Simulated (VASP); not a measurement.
# ScZn (P4/mmm) in VASP: a series of runs

The runs below take ScZn through electric field gradients, with PBEsol.

Program: VASP 6.6.1. These are calculated values, not measurements. Logs are shortened: lines on timing, memory, paths and dates and some standing lists are left out, and cuts for length are marked.

### Step 1. The cell of the first run

The structure is tetragonal, space group P4/mmm (No. 123). Conventional cell: a = 3.350 Å, b = 3.350 Å, c = 3.283 Å, α = 90.00°, β = 90.00°, γ = 90.00°. Within 3.8 Å of Sc (site symmetry 4/mmm) lie 8 Zn at 2.88 Å and 6 Sc at 3.28 to 3.35 Å. Within 3.8 Å of Zn (site symmetry 4/mmm) lie 8 Sc at 2.88 Å and 6 Zn at 3.28 to 3.35 Å.

### Step 2. Electric field gradients, PBEsol (zz strain of -2 %)

The input, INCAR:

```
SYSTEM = ScZn
PREC = Accurate ; ENCUT = 400
EDIFF = 1E-8 ; ISMEAR = -1
SIGMA = 0.03 ; LREAL = .FALSE.
LASPH = .TRUE. ; NELM = 120
ALGO = Normal ; ISIF = 2
LWAVE = .FALSE. ; LCHARG = .FALSE.
GGA = PS ; LEFG = .TRUE.
NBANDS = 18 ; GGA_COMPAT = .FALSE.
```

The input, KPOINTS:

```
Automatic mesh
0
G
  10 10 10
  0 0 0
```

The input, POSCAR:

```
ScZn
1.0
    3.3500000000      0.0000000000      0.0000000000
    0.0000000000      3.3500000000      0.0000000000
    0.0000000000      0.0000000000      3.2830000000
Sc Zn
1 1
Direct
    0.0000000000      0.0000000000      0.0000000000
    0.5000000000      0.5000000000      0.5000000000
```

Potentials or basis: VASP PAW PBE potentials, release 64 (Sc_sv, Zn).

Started as:

```bash
$ cat potpaw_PBE.64/Sc_sv/POTCAR potpaw_PBE.64/Zn/POTCAR > POTCAR
$ mpirun -np 1 vasp_std > vasp.out
```

OUTCAR:

```text
SYSTEM = ScZn
   PREC = Accurate
   ENCUT = 400
   EDIFF = 1E-8
   ISMEAR = -1
   LREAL = .FALSE.
   LASPH = .TRUE.
   NELM = 120
   ISIF = 2
   GGA = PS

 ion  position               nearest neighbor table
   1  0.000  0.000  0.000-   2 2.88   2 2.88   2 2.88   2 2.88   2 2.88   2 2.88   2 2.88   2 2.88

   2  0.500  0.500  0.500-   1 2.88   1 2.88   1 2.88   1 2.88   1 2.88   1 2.88   1 2.88   1 2.88

  LATTYP: Found a simple tetragonal cell.
 ALAT       =     3.3500000000
 C/A-ratio  =     0.9800000000

  Lattice vectors:

 A1 = (   3.3500000000,   0.0000000000,   0.0000000000)
 A2 = (   0.0000000000,   3.3500000000,   0.0000000000)
 A3 = (   0.0000000000,   0.0000000000,   3.2830000000)

Analysis of symmetry for initial positions (statically):
=====================================================================
 Subroutine PRICEL returns:
 Original cell was already a primitive cell.

 Routine SETGRP: Setting up the symmetry group for a
 simple tetragonal supercell.

 Subroutine GETGRP returns: Found 16 space group operations
 (whereof 16 operations were pure point group operations)
 out of a pool of 16 trial point group operations.

The static configuration has the point symmetry D_4h.

Analysis of symmetry for dynamics (positions and initial velocities):
=====================================================================
 Subroutine PRICEL returns:
 Original cell was already a primitive cell.

 Routine SETGRP: Setting up the symmetry group for a
 simple tetragonal supercell.

 Subroutine GETGRP returns: Found 16 space group operations
 (whereof 16 operations were pure point group operations)
 out of a pool of 16 trial point group operations.

The dynamic configuration has the point symmetry D_4h.

 Subroutine INISYM returns: Found 16 space group operations
 (whereof 16 operations are pure point group operations),
 and found     1 'primitive' translations

----------------------------------------------------------------------------------------

                                     Primitive cell

  volume of cell :      36.8435

  direct lattice vectors                    reciprocal lattice vectors
     3.350000000  0.000000000  0.000000000     0.298507463  0.000000000  0.000000000
     0.000000000  3.350000000  0.000000000     0.000000000  0.298507463  0.000000000
     0.000000000  0.000000000  3.283000000     0.000000000  0.000000000  0.304599452

  length of vectors
     3.350000000  3.350000000  3.283000000     0.298507463  0.298507463  0.304599452

  position of ions in fractional coordinates (direct lattice)
     0.000000000  0.000000000  0.000000000
     0.500000000  0.500000000  0.500000000

  ion indices of the primitive-cell ions
   primitive index   ion index
                 1           1
                 2           2

----------------------------------------------------------------------------------------

 KPOINTS: Automatic mesh

Automatic generation of k-mesh.
 Grid dimensions read from file:
 generate k-points for:   10   10   10

 Generating k-lattice:

  Cartesian coordinates                     Fractional coordinates (reciprocal lattice)
     0.029850746  0.000000000  0.000000000     0.100000000  0.000000000  0.000000000
     0.000000000  0.029850746  0.000000000     0.000000000  0.100000000  0.000000000
     0.000000000  0.000000000  0.030459945     0.000000000  0.000000000  0.100000000

  Length of vectors
     0.029850746  0.029850746  0.030459945

  Shift w.r.t. Gamma in fractional coordinates (k-lattice)
     0.000000000  0.000000000  0.000000000

 Subroutine IBZKPT returns following result:
 ===========================================

 Found    126 irreducible k-points:

 Following reciprocal coordinates:
            Coordinates               Weight
  0.000000  0.000000  0.000000      1.000000
  0.100000  0.000000  0.000000      4.000000
  0.200000  0.000000  0.000000      4.000000
  0.300000  0.000000  0.000000      4.000000
  0.400000  0.000000  0.000000      4.000000
  0.500000  0.000000  0.000000      2.000000
[... 16 lines left out ...]
  0.100000  0.000000  0.100000      8.000000
  0.200000  0.000000  0.100000      8.000000
 [... further k-points ...]
   k-points           NKPTS =    126   k-points in BZ     NKDIM =    126   number of bands    NBANDS=     18
   number of dos      NEDOS =    301   number of ions     NIONS =      2
   total plane-waves  NPLWV =  13824
   dimension x,y,z NGX =    24 NGY =   24 NGZ =   24
   dimension x,y,z NGXF=    48 NGYF=   48 NGZF=   48
   ions per type =               1   1
   NGX,Y,Z   is equivalent  to a cutoff of  11.91, 11.91, 12.15 a.u.
   NGXF,Y,Z  is equivalent  to a cutoff of  23.82, 23.82, 24.31 a.u.
 SYSTEM =  ScZn
   PREC   = accura    normal or accurate (medium, high low for compatibility)
   ISTART =      0    job   : 0-new  1-cont  2-samecut
   ICHARG =      2    charge: 1-file 2-atom 10-const
   ISPIN  =      1    spin polarized calculation?
   LNONCOLLINEAR =      F non collinear calculations
   LSORBIT =      F    spin-orbit coupling
   LASPH  =      T    aspherical Exc in radial PAW
   ENCUT  =  400.0 eV  29.40 Ry    5.42 a.u.   5.46  5.46  5.35*2*pi/ulx,y,z
   NELM   =    120;   NELMIN=  2; NELMDL= -5     # of ELM steps
   EDIFF  = 0.1E-07   stopping-criterion for ELM
   LREAL  =      F    real-space projection
   EDIFFG = 0.1E-06   stopping-criterion for IOM
   NSW    =      0    number of steps for IOM
   IBRION =     -1    ionic relax: 0-MD 1-quasi-New 2-CG
   NFREE  =      0    steps in history (QN), initial steepest desc. (CG)
   ISIF   =      2    stress and relaxation
   ISYM   =      2    0-nonsym 1-usesym 2-fastsym
   POTIM  = 0.5000    time-step for ionic-motion
   TEBEG  =    0.0;   TEEND  =   0.0 temperature during run
   PSTRESS=    0.0 pullay stress
   NELECT =      23.0000    total number of electrons
   NUPDOWN=      -1.0000    fix difference up-down
   EMIN   =  10.00;   EMAX   =-10.00  energy-range for DOS
   EFERMI =   0.00;   METHOD = LEGACY
   ISMEAR =    -1;   SIGMA  =   0.03  broadening in eV -4-tet -1-fermi 0-gaus
   EFERMI_NEDOS =   21; number of points for ismear=-14 and -15
   IALGO  =     38    algorithm
   IMIX   =      4    mixing-type and parameters
     AMIX     =   0.40;   BMIX     =  1.00
     AMIX_MAG =   1.60;   BMIX_MAG =  1.00
  volume/ion in A,a.u.               =      18.42       124.32
  Fermi-wavevector in a.u.,A,eV,Ry     =   1.399149  2.644008 26.635006  1.957618
  Thomas-Fermi vector in A             =   2.522237
   LORBIT       =      0    0 simple, 1 ext, 2 COOP (PROOUT), +10 PAW based schemes
   GGA     = PS    functional components
   LHFCALC =     F    Hartree Fock is set to
   AEXX    =    0.0000 exact exchange contribution
   IVDW    =     0    specifies the selected vdW correction
   LEPSILON=     F    determine dielectric tensor
   LRPA    =     F    only Hartree local field effects (RPA)
 non-spin polarized calculation
  energy-cutoff  :      400.00
  volume of cell :       36.84
 maximum number of plane-waves:       687
 NGX is ok and might be reduce to    24
   NGX = 11   NGY = 11   NGZ = 11

 number of electron      22.9999975 magnetization

 Free energy of the ion-electron system (eV)
  ---------------------------------------------------
  ext. energy  EPLUGINS =         0.00000000
  ---------------------------------------------------
  free energy    TOTEN  =        -8.95617084 eV

  energy without entropy =       -8.94972300  energy(sigma->0) =       -8.95294692

 E-fermi :   3.6540     XC(G=0): -11.0267

 val. band max:        3.6508612487   @ k =   0.4000   0.0000   0.3000
 cond. band min:       3.6541735664   @ k =   0.1000   0.0000   0.0000
 fundamental gap:      0.0033123177
 Fermi energy:         3.6539841854

 k-point     1 :       0.0000    0.0000    0.0000
  band No.  band energies     occupation
      1     -45.7651      2.00000
      2     -24.4056      2.00000
      3     -24.4056      2.00000
      4     -24.3909      2.00000
      5      -4.0538      2.00000
      6      -3.5233      2.00000
[... 10 lines left out ...]
     17       8.9629      0.00000
     18       9.4855      0.00000

 k-point     2 :       0.1000    0.0000    0.0000
  band No.  band energies     occupation
      1     -45.7636      2.00000
      2     -24.4234      2.00000
      3     -24.4042      2.00000
      4     -24.3895      2.00000
      5      -3.9061      2.00000
      6      -3.5136      2.00000
[... 10 lines left out ...]
     17       9.4055      0.00000
     18       9.8830      0.00000

 k-point     3 :       0.2000    0.0000    0.0000
  band No.  band energies     occupation
      1     -45.7596      2.00000
      2     -24.4697      2.00000
      3     -24.4003      2.00000
      4     -24.3858      2.00000
      5      -3.5566      2.00000
      6      -3.4898      2.00000
[... 10 lines left out ...]
     17      10.3889      0.00000
     18      10.8156      0.00000

 k-point     4 :       0.3000    0.0000    0.0000
  band No.  band energies     occupation
      1     -45.7548      2.00000
      2     -24.5263      2.00000
      3     -24.3956      2.00000
      4     -24.3812      2.00000
      5      -3.4646      2.00000
      6      -3.4281      2.00000
[... 375 lines left out ...]
      4     -24.4038      2.00000
      5      -3.8982      2.00000
      6      -3.5090      2.00000
[... 10 lines left out ...]
     17       9.4197      0.00000
     18       9.4197      0.00000

 k-point    23 :       0.1000    0.0000    0.1000
  band No.  band energies     occupation
      1     -45.7618      2.00000
      2     -24.4216      2.00000
      3     -24.4105      2.00000
      4     -24.4023      2.00000
      5      -3.7560      2.00000
      6      -3.4933      2.00000
[... 10 lines left out ...]
     17       9.1580      0.00000
     18       9.7874      0.00000

 k-point    24 :       0.2000    0.0000    0.1000
  band No.  band energies     occupation
      1     -45.7578      2.00000
      2     -24.4675      2.00000
      3     -24.4065      2.00000
      4     -24.3985      2.00000
      5      -3.4919      2.00000
      6      -3.4639      2.00000
[... 10 lines left out ...]
     17       9.9766      0.00000
     18      10.6648      0.00000

 [... further k-points ...]

------------------------ aborting loop because EDIFF is reached ----------------------------------------

  FORCE on cell =-STRESS in cart. coord.  units (eV):
  Direction    XX          YY          ZZ          XY          YZ          ZX
  --------------------------------------------------------------------------------------
  -------------------------------------------------------------------------------------
  Total       -0.5278745     -0.5278745     -0.2802825      0.0000000      0.0000000      0.0000000
  in kB      -22.9551824    -22.9551824    -12.1883818      0.0000000      0.0000000      0.0000000
  external PRESSURE =     -19.3662489 kB  Pullay stress =       0.0000000 kB

 VOLUME and BASIS-vectors are now :
 -----------------------------------------------------------------------------
  energy-cutoff  :      400.00
  volume of cell :       36.84
      direct lattice vectors                 reciprocal lattice vectors
     3.350000000  0.000000000  0.000000000     0.298507463  0.000000000  0.000000000
     0.000000000  3.350000000  0.000000000     0.000000000  0.298507463  0.000000000
     0.000000000  0.000000000  3.283000000     0.000000000  0.000000000  0.304599452

 POSITION                                       TOTAL-FORCE (eV/Angst)
 -----------------------------------------------------------------------------------
      0.00000      0.00000      0.00000         0.000000      0.000000      0.000000
      1.67500      1.67500      1.64150         0.000000      0.000000      0.000000
 -----------------------------------------------------------------------------------
    total drift:                                0.000000      0.000000     -0.000000

  FREE ENERGIE OF THE ION-ELECTRON SYSTEM (eV)
  ---------------------------------------------------
  free  energy   TOTEN  =        -8.9561708427 eV

  energy  without entropy=       -8.9497230040  energy(sigma->0) =       -8.95294692

 Electric field gradients (V/A^2)
---------------------------------------------------------------------
 ion       V_xx      V_yy      V_zz      V_xy      V_xz      V_yz
---------------------------------------------------------------------
   1       0.006     0.006    -0.012    -0.000     0.000     0.000
   2      -0.446    -0.446     0.892     0.000     0.000    -0.000
---------------------------------------------------------------------

 Electric field gradients after diagonalization (V/A^2)
 (convention: |V_zz| > |V_xx| > |V_yy|)
----------------------------------------------------------------------
 ion       V_xx      V_yy      V_zz     asymmetry (V_yy - V_xx)/ V_zz
----------------------------------------------------------------------
   1       0.006     0.006    -0.012       0.000
   2      -0.446    -0.446     0.892       0.000
----------------------------------------------------------------------

           NMR quadrupolar parameters

 Cq : quadrupolar parameter    Cq=e*Q*V_zz/h
 eta: asymmetry parameters     (V_yy - V_xx)/ V_zz
 Q  : nuclear electric quadrupole moment in mb (millibarn)
----------------------------------------------------------------------
 ion       Cq(MHz)       eta       Q (mb)
----------------------------------------------------------------------
   1      -0.000       0.000       1.000
   2       0.002       0.000       1.000
----------------------------------------------------------------------
```

It took 35 s on 1 thread of Intel Xeon (Emerald Rapids), shared host; peak memory 0.18 GiB.

What came out:

```
Free energy                             : -8.9562 eV
Pressure                                : -1.9 GPa
Band gap on the k mesh                  : zero (an odd number of electrons rules out a gap without spin polarisation)
Largest electric field gradient by atom : Sc -0.0; Zn +0.9 V/Å²
```

Electric field gradients, principal values (V/Å²):
| atom | least | middle | greatest (by size) |
| --- | --- | --- | --- |
| 1 Sc | 0.006 | 0.006 | -0.012 |
| 2 Zn | -0.446 | -0.446 | 0.892 |

Caveat: the cell differs from its parent crystal (zz strain of -2 %); without QUAD_EFG the Cq values of the log hold for a quadrupole moment of 1 mb, not for the nuclei; the PAW data sets were made with another functional, which shifts forces and pressure a little.

(Part 1 of 3 ends here.)
